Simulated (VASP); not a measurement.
# TiI4 (C2/c) in VASP: single point with PBE

Aim: the single point of TiI4 with PBE.

All numbers are computed with VASP 6.6.1; they aren't measurements. Logs are shortened: lines on timing, memory, paths and dates and some standing lists are left out, and cuts for length are marked.

## (1) The structure

Symmetry: C2/c, No. 15, monoclinic system. The conventional cell has a = 13.821 Å, b = 8.380 Å, c = 6.960 Å, α = 90.00°, β = 90.82°, γ = 90.00°. Ti (site symmetry 2) has 6 I at 2.59 to 2.97 Å as nearest neighbours. Around I (site symmetry 1) lie 2 Ti at 2.76 to 2.97 Å. I (site symmetry 1) has 1 Ti at 2.59 Å as nearest neighbours.

The cell comes from a database or a generator and needn't be the stable form of this composition.

## (2) Single point, PBE

The input, INCAR:

```
SYSTEM = TiI4
PREC = Accurate ; ENCUT = 520
EDIFF = 1E-6 ; ISMEAR = 0
SIGMA = 0.1 ; LREAL = .FALSE.
LASPH = .TRUE. ; NELM = 100
ALGO = Fast ; ISIF = 2
LWAVE = .FALSE. ; LCHARG = .TRUE.
GGA = PE ; LELF = .TRUE.
LVHAR = .TRUE. ; NBANDS = 51
```

The input, KPOINTS:

```
Automatic mesh
0
G
  4 4 4
  0 0 0
```

The input, POSCAR:

```
TiI4
1.0
    6.9103732100     -4.1901917500      0.0000000000
    6.9103732100      4.1901917500      0.0000000000
   -0.1000904700      0.0000000000      6.9589691200
Ti I
2 8
Direct
    0.6573789700      0.3426210000      0.7500000000
    0.3426210000      0.6573789700      0.2500000000
    0.5024732400      0.7191885100      0.9283937200
    0.2808114900      0.4975267900      0.5716062800
    0.4975267900      0.2808114900      0.0716062500
    0.7191885100      0.5024732400      0.4283937500
    0.7365053900      0.0178542200      0.6059498800
    0.9821457900      0.2634946400      0.8940501200
    0.2634946400      0.9821457900      0.3940501200
    0.0178542200      0.7365053900      0.1059498900
```

Potentials or basis: VASP PAW PBE potentials, release 64 (Ti_sv, I).

Command:

```sh
$ cat potpaw_PBE.64/Ti_sv/POTCAR potpaw_PBE.64/I/POTCAR > POTCAR
$ mpirun -np 1 vasp_std > vasp.out
```

OUTCAR:

```text
SYSTEM = TiI4
   PREC = Accurate
   ENCUT = 520
   EDIFF = 1E-6
   ISMEAR = 0
   LREAL = .FALSE.
   LASPH = .TRUE.
   NELM = 100
   ISIF = 2
   GGA = PE

 ion  position               nearest neighbor table
   1  0.657  0.343  0.750-   7 2.59   8 2.59   5 2.76   6 2.76   4 2.97   3 2.97
   2  0.343  0.657  0.250-  10 2.59   9 2.59   4 2.76   3 2.76   5 2.97   6 2.97
   3  0.502  0.719  0.928-   2 2.76   1 2.97
   4  0.281  0.498  0.572-   2 2.76   1 2.97
   5  0.498  0.281  0.072-   1 2.76   2 2.97
   6  0.719  0.502  0.428-   1 2.76   2 2.97
   7  0.737  0.018  0.606-   1 2.59
   8  0.982  0.263  0.894-   1 2.59
   9  0.263  0.982  0.394-   2 2.59
  10  0.018  0.737  0.106-   2 2.59

  LATTYP: Found a base centered monoclinic cell.
 ALAT       =    13.8207464200
 B/A-ratio  =     0.6063625831
 C/A-ratio  =     0.5035682350
 COS(beta)  =    -0.0143814575

  Lattice vectors:

 A1 = (   6.9103732100,  -4.1901917500,   0.0000000000)
 A2 = (   6.9103732100,   4.1901917500,   0.0000000000)
 A3 = (  -0.1000904700,   0.0000000000,   6.9589691200)

Analysis of symmetry for initial positions (statically):
=====================================================================
 Subroutine PRICEL returns:
 Original cell was already a primitive cell.

 Routine SETGRP: Setting up the symmetry group for a
 base centered monoclinic supercell.

 Subroutine GETGRP returns: Found  4 space group operations
 (whereof  2 operations were pure point group operations)
 out of a pool of  4 trial point group operations.

The static configuration has the point symmetry S_2 .
 The point group associated with its full space group is C_2h.

Analysis of symmetry for dynamics (positions and initial velocities):
=====================================================================
 Subroutine PRICEL returns:
 Original cell was already a primitive cell.

 Routine SETGRP: Setting up the symmetry group for a
 base centered monoclinic supercell.

 Subroutine GETGRP returns: Found  4 space group operations
 (whereof  2 operations were pure point group operations)
 out of a pool of  4 trial point group operations.

The dynamic configuration has the point symmetry S_2 .
 The point group associated with its full space group is C_2h.

 Subroutine INISYM returns: Found  4 space group operations
 (whereof  2 operations are pure point group operations),
 and found     1 'primitive' translations

----------------------------------------------------------------------------------------

                                     Primitive cell

  volume of cell :     403.0049

  direct lattice vectors                    reciprocal lattice vectors
     6.910373210 -4.190191750  0.000000000     0.072354992 -0.119326281  0.001040678
     6.910373210  4.190191750  0.000000000     0.072354992  0.119326281  0.001040678
    -0.100090470  0.000000000  6.958969120     0.000000000  0.000000000  0.143699445

  length of vectors
     8.081519956  8.081519956  6.959688881     0.139553178  0.139553178  0.143699445

  position of ions in fractional coordinates (direct lattice)
     0.657378970  0.342621000  0.750000000
     0.342621000  0.657378970  0.250000000
     0.502473240  0.719188510  0.928393720
     0.280811490  0.497526790  0.571606280
     0.497526790  0.280811490  0.071606250
     0.719188510  0.502473240  0.428393750
     0.736505390  0.017854220  0.605949880
     0.982145790  0.263494640  0.894050120
     0.263494640  0.982145790  0.394050120
     0.017854220  0.736505390  0.105949890

  ion indices of the primitive-cell ions
   primitive index   ion index
                 1           1
                 2           2
                 3           3
                 4           4
                 5           5
                 6           6
                 7           7
                 8           8
                 9           9
                10          10

----------------------------------------------------------------------------------------

 KPOINTS: Automatic mesh

Automatic generation of k-mesh.
 Grid dimensions read from file:
 generate k-points for:    4    4    4

 Generating k-lattice:

  Cartesian coordinates                     Fractional coordinates (reciprocal lattice)
     0.018088748 -0.029831570  0.000260169     0.250000000  0.000000000  0.000000000
     0.018088748  0.029831570  0.000260169     0.000000000  0.250000000  0.000000000
     0.000000000  0.000000000  0.035924861     0.000000000  0.000000000  0.250000000

  Length of vectors
     0.034888294  0.034888294  0.035924861

  Shift w.r.t. Gamma in fractional coordinates (k-lattice)
     0.000000000  0.000000000  0.000000000

 Subroutine IBZKPT returns following result:
 ===========================================

 Found     24 irreducible k-points:

 Following reciprocal coordinates:
            Coordinates               Weight
  0.000000  0.000000  0.000000      1.000000
  0.250000  0.000000  0.000000      4.000000
  0.500000  0.000000  0.000000      2.000000
  0.250000  0.250000  0.000000      2.000000
  0.500000  0.250000  0.000000      4.000000
 -0.250000  0.250000  0.000000      2.000000
[... 16 lines left out ...]
 -0.250000  0.250000  0.500000      2.000000
  0.500000  0.500000  0.500000      1.000000
   k-points           NKPTS =     24   k-points in BZ     NKDIM =     24   number of bands    NBANDS=     51
   number of dos      NEDOS =    301   number of ions     NIONS =     10
   total plane-waves  NPLWV = 194400
   dimension x,y,z NGX =    60 NGY =   60 NGZ =   54
   dimension x,y,z NGXF=   120 NGYF=  120 NGZF=  108
   ions per type =               2   8
   NGX,Y,Z   is equivalent  to a cutoff of  12.34, 12.34, 12.90 a.u.
   NGXF,Y,Z  is equivalent  to a cutoff of  24.69, 24.69, 25.80 a.u.
 SYSTEM =  TiI4
   PREC   = accura    normal or accurate (medium, high low for compatibility)
   ISTART =      0    job   : 0-new  1-cont  2-samecut
   ICHARG =      2    charge: 1-file 2-atom 10-const
   ISPIN  =      1    spin polarized calculation?
   LNONCOLLINEAR =      F non collinear calculations
   LSORBIT =      F    spin-orbit coupling
   LASPH  =      T    aspherical Exc in radial PAW
   ENCUT  =  520.0 eV  38.22 Ry    6.18 a.u.  15.03 15.03 12.94*2*pi/ulx,y,z
   NELM   =    100;   NELMIN=  2; NELMDL= -5     # of ELM steps
   EDIFF  = 0.1E-05   stopping-criterion for ELM
   LREAL  =      F    real-space projection
   EDIFFG = 0.1E-04   stopping-criterion for IOM
   NSW    =      0    number of steps for IOM
   IBRION =     -1    ionic relax: 0-MD 1-quasi-New 2-CG
   NFREE  =      0    steps in history (QN), initial steepest desc. (CG)
   ISIF   =      2    stress and relaxation
   ISYM   =      2    0-nonsym 1-usesym 2-fastsym
   POTIM  = 0.5000    time-step for ionic-motion
   TEBEG  =    0.0;   TEEND  =   0.0 temperature during run
   PSTRESS=    0.0 pullay stress
   NELECT =      80.0000    total number of electrons
   NUPDOWN=      -1.0000    fix difference up-down
   EMIN   =  10.00;   EMAX   =-10.00  energy-range for DOS
   EFERMI =   0.00;   METHOD = LEGACY
   ISMEAR =     0;   SIGMA  =   0.10  broadening in eV -4-tet -1-fermi 0-gaus
   EFERMI_NEDOS =   21; number of points for ismear=-14 and -15
   IALGO  =     68    algorithm
   IMIX   =      4    mixing-type and parameters
     AMIX     =   0.40;   BMIX     =  1.00
     AMIX_MAG =   1.60;   BMIX_MAG =  1.00
  volume/ion in A,a.u.               =      40.30       271.96
  Fermi-wavevector in a.u.,A,eV,Ry     =   0.954996  1.804680 12.408740  0.912017
  Thomas-Fermi vector in A             =   2.083793
   LORBIT       =      0    0 simple, 1 ext, 2 COOP (PROOUT), +10 PAW based schemes
   GGA     = PE    functional components
   LHFCALC =     F    Hartree Fock is set to
   AEXX    =    0.0000 exact exchange contribution
   IVDW    =     0    specifies the selected vdW correction
   LEPSILON=     F    determine dielectric tensor
   LRPA    =     F    only Hartree local field effects (RPA)
 non-spin polarized calculation
 RMM-DIIS sequential band-by-band and
 Gauss-broadening in eV      SIGMA  =   0.10
  energy-cutoff  :      520.00
  volume of cell :      403.00
 maximum number of plane-waves:     10871
   NGX = 31   NGY = 31   NGZ = 25

 number of electron      80.0000005 magnetization

 Free energy of the ion-electron system (eV)
  ---------------------------------------------------
  ext. energy  EPLUGINS =         0.00000000
  ---------------------------------------------------
  free energy    TOTEN  =       -35.13478570 eV

  energy without entropy =      -35.13478570  energy(sigma->0) =      -35.13478570

 E-fermi :   2.8441     XC(G=0):  -7.9645

 val. band max:        2.2588760837   @ k =   0.0000   0.0000   0.0000
 cond. band min:       3.2919799147   @ k =   0.5000   0.0000   0.0000
 fundamental gap:      1.0331038310
 Fermi energy:         2.8441403934

 k-point     1 :       0.0000    0.0000    0.0000
  band No.  band energies     occupation
      1     -55.2423      2.00000
      2     -55.2421      2.00000
      3     -31.4802      2.00000
      4     -31.4766      2.00000
      5     -31.4563      2.00000
      6     -31.4546      2.00000
[... 43 lines left out ...]
     50       5.0570      0.00000
     51       7.7190      0.00000

 k-point     2 :       0.2500    0.0000    0.0000
  band No.  band energies     occupation
      1     -55.2423      2.00000
      2     -55.2421      2.00000
      3     -31.4802      2.00000
      4     -31.4766      2.00000
      5     -31.4563      2.00000
      6     -31.4546      2.00000
[... 1180 lines left out ...]
 k-point    24 :       0.5000    0.5000    0.5000
  band No.  band energies     occupation
      1     -55.2422      2.00000
      2     -55.2422      2.00000
      3     -31.4786      2.00000
      4     -31.4785      2.00000
      5     -31.4553      2.00000
      6     -31.4553      2.00000
[... 43 lines left out ...]
     50       5.0280      0.00000
     51       7.9481      0.00000

------------------------ aborting loop because EDIFF is reached ----------------------------------------

  FORCE on cell =-STRESS in cart. coord.  units (eV):
  Direction    XX          YY          ZZ          XY          YZ          ZX
  --------------------------------------------------------------------------------------
  -------------------------------------------------------------------------------------
  Total        1.3282770      1.0486925      0.9380883      0.0000000      0.0000000     -0.0509405
  in kB        5.2806689      4.1691588      3.7294432      0.0000000      0.0000000     -0.2025178
  external PRESSURE =       4.3930903 kB  Pullay stress =       0.0000000 kB

 VOLUME and BASIS-vectors are now :
 -----------------------------------------------------------------------------
  energy-cutoff  :      520.00
  volume of cell :      403.00
      direct lattice vectors                 reciprocal lattice vectors
     6.910373210 -4.190191750  0.000000000     0.072354992 -0.119326281  0.001040678
     6.910373210  4.190191750  0.000000000     0.072354992  0.119326281  0.001040678
    -0.100090470  0.000000000  6.958969120     0.000000000  0.000000000  0.143699445

 POSITION                                       TOTAL-FORCE (eV/Angst)
 -----------------------------------------------------------------------------------
      6.83531     -1.31890      5.21923         0.000000      0.006891     -0.000000
      6.88535      1.31890      1.73974         0.000000     -0.006891     -0.000000
      8.34922      0.90808      6.46066         0.012439     -0.033015     -0.021895
      5.32140      0.90808      3.97779        -0.012439     -0.033015      0.021895
      5.37144     -0.90808      0.49831        -0.012439      0.033015      0.021895
      8.39926     -0.90808      2.98118         0.012439      0.033015     -0.021895
      5.15226     -3.01129      4.21679        -0.044832     -0.002849     -0.009146
      8.51835     -3.01129      6.22167         0.044832     -0.002849      0.009146
      8.56840      3.01129      2.74218         0.044832      0.002849      0.009146
      5.20230      3.01129      0.73730        -0.044832      0.002849     -0.009146
 -----------------------------------------------------------------------------------
    total drift:                                0.000321     -0.000035     -0.000059

  FREE ENERGIE OF THE ION-ELECTRON SYSTEM (eV)
  ---------------------------------------------------
  free  energy   TOTEN  =       -35.1347857031 eV

  energy  without entropy=      -35.1347857031  energy(sigma->0) =      -35.13478570
```

Run time: 21 min. Hardware: 1 thread of AMD EPYC 9R45 (Zen 5), shared host; peak memory 0.66 GiB.

Results:

```yaml
Free_energy: -35.1348 eV
Pressure: 0.4 GPa
Largest_force: 0.046 eV/Å
Band_gap_on_the_k_mesh: 1.03 eV, indirect (least direct gap 1.17 eV)
```

Forces on the atoms (eV/Å):
```
Ti   0.000  0.007  0.000
Ti   0.000 -0.007  0.000
I    0.012 -0.033 -0.022
I   -0.012 -0.033  0.022
I   -0.012  0.033  0.022
I    0.012  0.033 -0.022
I   -0.045 -0.003 -0.009
I    0.045 -0.003  0.009
I    0.045  0.003  0.009
I   -0.045  0.003 -0.009
```

Caveat: spin-orbit coupling is left out, which moves the levels of the heavy elements. Expect the measured gap to be larger: semilocal functionals such as PBE lack the derivative discontinuity.
